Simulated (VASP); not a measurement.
# ZrPbO3 (R-3m) in VASP: notebook

Runs on ZrPbO3. Level: r2SCAN. Tasks: single point.

Everything below comes from runs of VASP 6.6.1. Logs are shortened: lines on timing, memory, paths and dates and some standing lists are left out, and cuts for length are marked.

## Step 1: The cell of the first run

Symmetry: R-3m, No. 166, trigonal system. The conventional cell has a = 7.499 Å, b = 7.499 Å, c = 4.592 Å, α = 90.00°, β = 90.00°, γ = 120.00°. Within 3.0 Å of Zr (site symmetry -3m) lie 2 Pb at 2.30 Å and 6 O at 2.30 Å. Within 3.0 Å of Pb (site symmetry -3m) lie 2 Zr at 2.30 Å and 6 O at 2.65 Å. O (site symmetry 2/m) has 2 Zr at 2.30 Å and 2 Pb at 2.65 Å and 4 O at 2.65 Å within 3.0 Å.

## Step 2: Single point, r2SCAN

POSCAR reads:

```
ZrPbO3
1.0
    4.4191027369     -0.8838205474     -0.8838205474
   -0.8838205474      4.4191027369     -0.8838205474
   -0.8838205474     -0.8838205474      4.4191027369
Zr Pb O
1 1 3
Direct
    0.0000000000      0.0000000000      0.0000000000
    0.5000000000      0.5000000000      0.5000000000
    0.5000000000      0.0000000000      0.0000000000
    0.0000000000      0.0000000000      0.5000000000
    0.0000000000      0.5000000000      0.0000000000
```

INCAR.step1 reads:

```
PREC = Accurate
ENCUT = 520
ISMEAR = 0
SIGMA = 0.05
LREAL = False
LASPH = True
NELM = 60
NBANDS = 30
GGA = PE
ALGO = Normal
EDIFF = 1E-4
LWAVE = True
LCHARG = False
```

INCAR.step2 reads:

```
PREC = Accurate
ENCUT = 520
EDIFF = 1E-6
ISMEAR = 0
SIGMA = 0.05
LREAL = False
LASPH = True
NELM = 60
ALGO = Normal
ISIF = 2
LWAVE = False
LCHARG = True
METAGGA = R2SCAN
LMIXTAU = True
LELF = True
LVHAR = True
NBANDS = 30
ISTART = 1
```

KPOINTS reads:

```
regular mesh
0
Gamma
  6 6 6
```

Potentials or basis: VASP PAW PBE potentials, release 64 (Zr_sv, Pb_d, O).

Launch:

```
cat potpaw_PBE.64/Zr_sv/POTCAR potpaw_PBE.64/Pb_d/POTCAR potpaw_PBE.64/O/POTCAR > POTCAR
cp INCAR.step1 INCAR
mpirun -np 1 vasp_std > vasp.out
cp INCAR.step2 INCAR
mpirun -np 1 vasp_std > vasp.out
```

OUTCAR:

```text
PREC = Accurate
   ENCUT = 520
   EDIFF = 1E-6
   ISMEAR = 0
   LREAL = False
   LASPH = True
   NELM = 60
   ISIF = 2
   METAGGA = R2SCAN
   ISTART = 1

 ion  position               nearest neighbor table
   1  0.000  0.000  0.000-   2 2.30   2 2.30   4 2.30   5 2.30   4 2.30   5 2.30   3 2.30   3 2.30

   2  0.500  0.500  0.500-   1 2.30   1 2.30   4 2.65   5 2.65   3 2.65   5 2.65   4 2.65   3 2.65

   3  0.500  0.000  0.000-   1 2.30   1 2.30   2 2.65   2 2.65
   4  0.000  0.000  0.500-   1 2.30   1 2.30   2 2.65   2 2.65
   5  0.000  0.500  0.000-   1 2.30   1 2.30   2 2.65   2 2.65

  LATTYP: Found a body centered cubic cell.
 ALAT       =     5.3029232843

  Lattice vectors:

 A1 = (   4.4191027369,  -0.8838205474,  -0.8838205474)
 A2 = (  -0.8838205474,   4.4191027369,  -0.8838205474)
 A3 = (  -0.8838205474,  -0.8838205474,   4.4191027369)

Analysis of symmetry for initial positions (statically):
=====================================================================
 Subroutine PRICEL returns:
 Original cell was already a primitive cell.

 Routine SETGRP: Setting up the symmetry group for a
 body centered cubic supercell.

 Subroutine GETGRP returns: Found 12 space group operations
 (whereof 12 operations were pure point group operations)
 out of a pool of 48 trial point group operations.

The static configuration has the point symmetry D_3d.

Analysis of symmetry for dynamics (positions and initial velocities):
=====================================================================
 Subroutine PRICEL returns:
 Original cell was already a primitive cell.

 Routine SETGRP: Setting up the symmetry group for a
 body centered cubic supercell.

 Subroutine GETGRP returns: Found 12 space group operations
 (whereof 12 operations were pure point group operations)
 out of a pool of 48 trial point group operations.

The dynamic configuration has the point symmetry D_3d.

 Subroutine INISYM returns: Found 12 space group operations
 (whereof 12 operations are pure point group operations),
 and found     1 'primitive' translations

----------------------------------------------------------------------------------------

                                     Primitive cell

  volume of cell :      74.5617

  direct lattice vectors                    reciprocal lattice vectors
     4.419102737 -0.883820547 -0.883820547     0.251433646  0.062858411  0.062858411
    -0.883820547  4.419102737 -0.883820547     0.062858411  0.251433646  0.062858411
    -0.883820547 -0.883820547  4.419102737     0.062858411  0.062858411  0.251433646

  length of vectors
     4.592466279  4.592466279  4.592466279     0.266685654  0.266685654  0.266685654

  position of ions in fractional coordinates (direct lattice)
     0.000000000  0.000000000  0.000000000
     0.500000000  0.500000000  0.500000000
     0.500000000  1.000000000  0.000000000
     0.000000000  0.000000000  0.500000000
     1.000000000  0.500000000  0.000000000

  ion indices of the primitive-cell ions
   primitive index   ion index
                 1           1
                 2           2
                 3           3
                 4           4
                 5           5

----------------------------------------------------------------------------------------

 KPOINTS: regular mesh

Automatic generation of k-mesh.
 Grid dimensions read from file:
 generate k-points for:    6    6    6

 Generating k-lattice:

  Cartesian coordinates                     Fractional coordinates (reciprocal lattice)
     0.041905608  0.010476402  0.010476402     0.166666667 -0.000000000 -0.000000000
     0.010476402  0.041905608  0.010476402    -0.000000000  0.166666667 -0.000000000
     0.010476402  0.010476402  0.041905608    -0.000000000 -0.000000000  0.166666667

  Length of vectors
     0.044447609  0.044447609  0.044447609

  Shift w.r.t. Gamma in fractional coordinates (k-lattice)
     0.000000000  0.000000000  0.000000000

 Subroutine IBZKPT returns following result:
 ===========================================

 Found     32 irreducible k-points:

 Following reciprocal coordinates:
            Coordinates               Weight
  0.000000  0.000000  0.000000      1.000000
  0.166667  0.000000  0.000000      6.000000
  0.166667  0.000000 -0.166667      6.000000
  0.333333  0.000000  0.000000      6.000000
  0.333333  0.000000 -0.333333      6.000000
  0.500000  0.000000  0.000000      3.000000
[... 16 lines left out ...]
  0.166667 -0.166667  0.333333     12.000000
  0.500000  0.500000  0.166667      6.000000
 [... further k-points ...]
   k-points           NKPTS =     32   k-points in BZ     NKDIM =     32   number of bands    NBANDS=     30
   number of dos      NEDOS =    301   number of ions     NIONS =      5
   total plane-waves  NPLWV =  46656
   dimension x,y,z NGX =    36 NGY =   36 NGZ =   36
   dimension x,y,z NGXF=    72 NGYF=   72 NGZF=   72
   ions per type =               1   1   3
   NGX,Y,Z   is equivalent  to a cutoff of  13.03, 13.03, 13.03 a.u.
   NGXF,Y,Z  is equivalent  to a cutoff of  26.06, 26.06, 26.06 a.u.
 SYSTEM =  unknown system
   PREC   = accura    normal or accurate (medium, high low for compatibility)
   ISTART =      1    job   : 0-new  1-cont  2-samecut
   ICHARG =      0    charge: 1-file 2-atom 10-const
   ISPIN  =      1    spin polarized calculation?
   LNONCOLLINEAR =      F non collinear calculations
   LSORBIT =      F    spin-orbit coupling
   LASPH  =      T    aspherical Exc in radial PAW
   ENCUT  =  520.0 eV  38.22 Ry    6.18 a.u.   8.54  8.54  8.54*2*pi/ulx,y,z
   NELM   =     60;   NELMIN=  2; NELMDL=  0     # of ELM steps
   EDIFF  = 0.1E-05   stopping-criterion for ELM
   LREAL  =      F    real-space projection
   EDIFFG = 0.1E-04   stopping-criterion for IOM
   NSW    =      0    number of steps for IOM
   IBRION =     -1    ionic relax: 0-MD 1-quasi-New 2-CG
   NFREE  =      0    steps in history (QN), initial steepest desc. (CG)
   ISIF   =      2    stress and relaxation
   ISYM   =      2    0-nonsym 1-usesym 2-fastsym
   POTIM  = 0.5000    time-step for ionic-motion
   TEBEG  =    0.0;   TEEND  =   0.0 temperature during run
   PSTRESS=    0.0 pullay stress
   NELECT =      44.0000    total number of electrons
   NUPDOWN=      -1.0000    fix difference up-down
   EMIN   =  10.00;   EMAX   =-10.00  energy-range for DOS
   EFERMI =   0.00;   METHOD = LEGACY
   ISMEAR =     0;   SIGMA  =   0.05  broadening in eV -4-tet -1-fermi 0-gaus
   EFERMI_NEDOS =   21; number of points for ismear=-14 and -15
   IALGO  =     38    algorithm
   IMIX   =      4    mixing-type and parameters
     AMIX     =   0.40;   BMIX     =  1.00
     AMIX_MAG =   1.60;   BMIX_MAG =  1.00
  volume/ion in A,a.u.               =      14.91       100.63
  Fermi-wavevector in a.u.,A,eV,Ry     =   1.373158  2.594892 25.654625  1.885562
  Thomas-Fermi vector in A             =   2.498700
   LORBIT       =      0    0 simple, 1 ext, 2 COOP (PROOUT), +10 PAW based schemes
   METAGGA = R2SCAN    functional components
   LHFCALC =     F    Hartree Fock is set to
   AEXX    =    0.0000 exact exchange contribution
   IVDW    =     0    specifies the selected vdW correction
   LEPSILON=     F    determine dielectric tensor
   LRPA    =     F    only Hartree local field effects (RPA)
 non-spin polarized calculation
 Gauss-broadening in eV      SIGMA  =   0.05
  energy-cutoff  :      520.00
  volume of cell :       74.56
 maximum number of plane-waves:      2022
 NGX is ok and might be reduce to    36
   NGX = 17   NGY = 17   NGZ = 17

 number of electron      43.9999990 magnetization

 Free energy of the ion-electron system (eV)
  ---------------------------------------------------
  ext. energy  EPLUGINS =         0.00000000
  ---------------------------------------------------
  free energy    TOTEN  =       -98.47502403 eV

  energy without entropy =      -98.46795058  energy(sigma->0) =      -98.47148731

 E-fermi :   5.3604     XC(G=0): -11.3400

 val. band max:        5.3473700339   @ k =   0.5000  -0.1667   0.0000
 cond. band min:       5.3702015472   @ k =   0.5000   0.0000   0.5000
 fundamental gap:      0.0228315133
 Fermi energy:         5.3603726748

 k-point     1 :       0.0000    0.0000    0.0000
  band No.  band energies     occupation
      1     -45.3841      2.00000
      2     -23.7348      2.00000
      3     -22.4045      2.00000
      4     -22.4045      2.00000
      5     -13.8420      2.00000
      6     -13.4732      2.00000
[... 22 lines left out ...]
     29      11.3407      0.00000
     30      12.0527      0.00000

 k-point     2 :       0.1667    0.0000    0.0000
  band No.  band energies     occupation
      1     -45.3757      2.00000
      2     -23.9076      2.00000
      3     -22.4325      2.00000
      4     -22.4140      2.00000
      5     -13.5182      2.00000
      6     -13.3900      2.00000
[... 22 lines left out ...]
     29      11.4742      0.00000
     30      12.6289      0.00000

 k-point     3 :       0.1667    0.0000   -0.1667
  band No.  band energies     occupation
      1     -45.3837      2.00000
      2     -23.7381      2.00000
      3     -22.4319      2.00000
      4     -22.4127      2.00000
      5     -13.8409      2.00000
      6     -13.4623      2.00000
[... 22 lines left out ...]
     29      11.4724      0.00000
     30      11.8701      0.00000

 k-point     4 :       0.3333    0.0000    0.0000
  band No.  band energies     occupation
      1     -45.3588      2.00000
      2     -24.2287      2.00000
      3     -22.4873      2.00000
      4     -22.4329      2.00000
      5     -13.2212      2.00000
      6     -13.1620      2.00000
[... 616 lines left out ...]
     29      12.4029      0.00000
     30      13.3494      0.00000

 k-point    23 :       0.1667   -0.1667    0.3333
  band No.  band energies     occupation
      1     -45.3584      2.00000
      2     -24.2313      2.00000
      3     -22.4957      2.00000
      4     -22.4598      2.00000
      5     -13.2570      2.00000
      6     -13.1596      2.00000
[... 22 lines left out ...]
     29      12.0379      0.00000
     30      13.8980      0.00000

 k-point    24 :       0.5000    0.5000    0.1667
  band No.  band energies     occupation
      1     -45.3741      2.00000
      2     -23.9199      2.00000
      3     -22.5209      2.00000
      4     -22.4649      2.00000
      5     -13.5119      2.00000
      6     -13.3807      2.00000
[... 22 lines left out ...]
     29      13.1531      0.00000
     30      13.5708      0.00000

 [... further k-points ...]

------------------------ aborting loop because EDIFF is reached ----------------------------------------

  FORCE on cell =-STRESS in cart. coord.  units (eV):
  Direction    XX          YY          ZZ          XY          YZ          ZX
  --------------------------------------------------------------------------------------
  -------------------------------------------------------------------------------------
  Total        7.1879884      7.1879884      7.1879884     22.7599734     22.7599734     22.7599734
  in kB      154.4549782    154.4549782    154.4549782    489.0646742    489.0646742    489.0646742
  external PRESSURE =     154.4549782 kB  Pullay stress =       0.0000000 kB

 VOLUME and BASIS-vectors are now :
 -----------------------------------------------------------------------------
  energy-cutoff  :      520.00
  volume of cell :       74.56
      direct lattice vectors                 reciprocal lattice vectors
     4.419102737 -0.883820547 -0.883820547     0.251433646  0.062858411  0.062858411
    -0.883820547  4.419102737 -0.883820547     0.062858411  0.251433646  0.062858411
    -0.883820547 -0.883820547  4.419102737     0.062858411  0.062858411  0.251433646

 POSITION                                       TOTAL-FORCE (eV/Angst)
 -----------------------------------------------------------------------------------
      0.00000      0.00000      0.00000        -0.000000      0.000000     -0.000000
      1.32573      1.32573      1.32573         0.000000      0.000000      0.000000
      2.20955     -0.44191     -0.44191         0.000000     -0.000000     -0.000000
     -0.44191     -0.44191      2.20955        -0.000000     -0.000000     -0.000000
     -0.44191      2.20955     -0.44191         0.000000      0.000000     -0.000000
 -----------------------------------------------------------------------------------
    total drift:                               -0.000000      0.000000     -0.000000

  FREE ENERGIE OF THE ION-ELECTRON SYSTEM (eV)
  ---------------------------------------------------
  free  energy   TOTEN  =       -98.4750240306 eV

  energy  without entropy=      -98.4679505839  energy(sigma->0) =      -98.47148731
```

Run time: 3.9 min. Hardware: 1 thread of Intel Xeon 8259CL, shared host; peak memory 0.26 GiB.

What came out:

```
Free energy            : -98.4750 eV
Pressure               : 15.4 GPa
Band gap on the k mesh : zero (bands 22 and 23 overlap by 0.37 eV)
```

Stress tensor (GPa, compression positive):
```
15.45 48.91 48.91
48.91 15.45 48.91
48.91 48.91 15.45
```

Caveat: the cell stands under pressure; the PAW data sets were made with another functional, which shifts forces and pressure a little; spin-orbit coupling is left out, which moves the levels of the heavy elements.

## Step 3: Single point, r2SCAN

Edit POSCAR of step 2 so:

```diff
@@ -2,5 +2,5 @@
 1.0
-    4.4191027369     -0.8838205474     -0.8838205474
-   -0.8838205474      4.4191027369     -0.8838205474
-   -0.8838205474     -0.8838205474      4.4191027369
+    4.4541764479      1.1135441120      1.1135441120
+    1.1135441120      4.4541764479      1.1135441120
+    1.1135441120      1.1135441120      4.4541764479
 Zr Pb O
```

INCAR.step1 reads:

```
SYSTEM = ZrPbO3
PREC = Accurate ; ENCUT = 520
ISMEAR = 0 ; SIGMA = 0.05
LREAL = .FALSE. ; LASPH = .TRUE.
NELM = 60 ; NBANDS = 30
GGA = PE ; ALGO = Normal
EDIFF = 1E-4 ; LWAVE = .TRUE.
LCHARG = .FALSE.
```

INCAR.step2 reads:

```
SYSTEM = ZrPbO3
PREC = Accurate ; ENCUT = 520
EDIFF = 1E-7 ; ISMEAR = 0
SIGMA = 0.05 ; LREAL = .FALSE.
LASPH = .TRUE. ; NELM = 60
ALGO = Normal ; ISIF = 2
LWAVE = .FALSE. ; LCHARG = .FALSE.
METAGGA = R2SCAN ; LMIXTAU = .TRUE.
NBANDS = 30 ; ISTART = 1
```

KPOINTS reads:

```
Automatic mesh
0
G
  6 6 6
  0 0 0
```

Potentials or basis: VASP PAW PBE potentials, release 64 (Zr_sv, Pb_d, O).

Launch:

```
cat potpaw_PBE.64/Zr_sv/POTCAR potpaw_PBE.64/Pb_d/POTCAR potpaw_PBE.64/O/POTCAR > POTCAR
cp INCAR.step1 INCAR
mpirun -np 1 vasp_std > vasp.out
cp INCAR.step2 INCAR
mpirun -np 1 vasp_std > vasp.out
```

Run time: 3.9 min. Hardware: 1 thread of Intel Xeon 8259CL, shared host; peak memory 0.26 GiB.

It converged, with:

```yaml
Free_energy: -101.1170 eV
Pressure: -1.8 GPa
Band_gap_on_the_k_mesh: zero (bands 22 and 23 overlap by 0.47 eV)
```

Stress tensor (GPa, compression positive):
```
 -1.76 -21.51 -21.51
-21.51  -1.76 -21.51
-21.51 -21.51  -1.76
```

Levels at points of the mesh, in eV from the Fermi level:
```tsv
k point	band 18	band 19	band 20	band 21	band 22	band 23	band 24	band 25	band 26	band 27
(0.00, 0.00, 0.00)	-2.84	-2.84	-1.31	0.21	0.21	0.52	0.52	1.22	2.57	2.57
(0.50, 0.00, 0.00)	-2.94	-2.51	-2.21	-1.50	0.07	0.08	1.40	1.62	2.76	3.52
(0.50, 0.50, 0.50)	-4.34	-4.34	-1.28	0.14	0.19	0.19	1.58	1.58	5.41	5.65
(0.50, 0.50, 0.00)	-3.82	-2.40	-2.39	0.03	0.05	0.73	1.59	1.70	2.45	3.36
```

Caveat: the PAW data sets were made with another functional, which shifts forces and pressure a little; spin-orbit coupling is left out, which moves the levels of the heavy elements.

The gap in the log of VASP goes by the Fermi energy; the results here count the filled bands.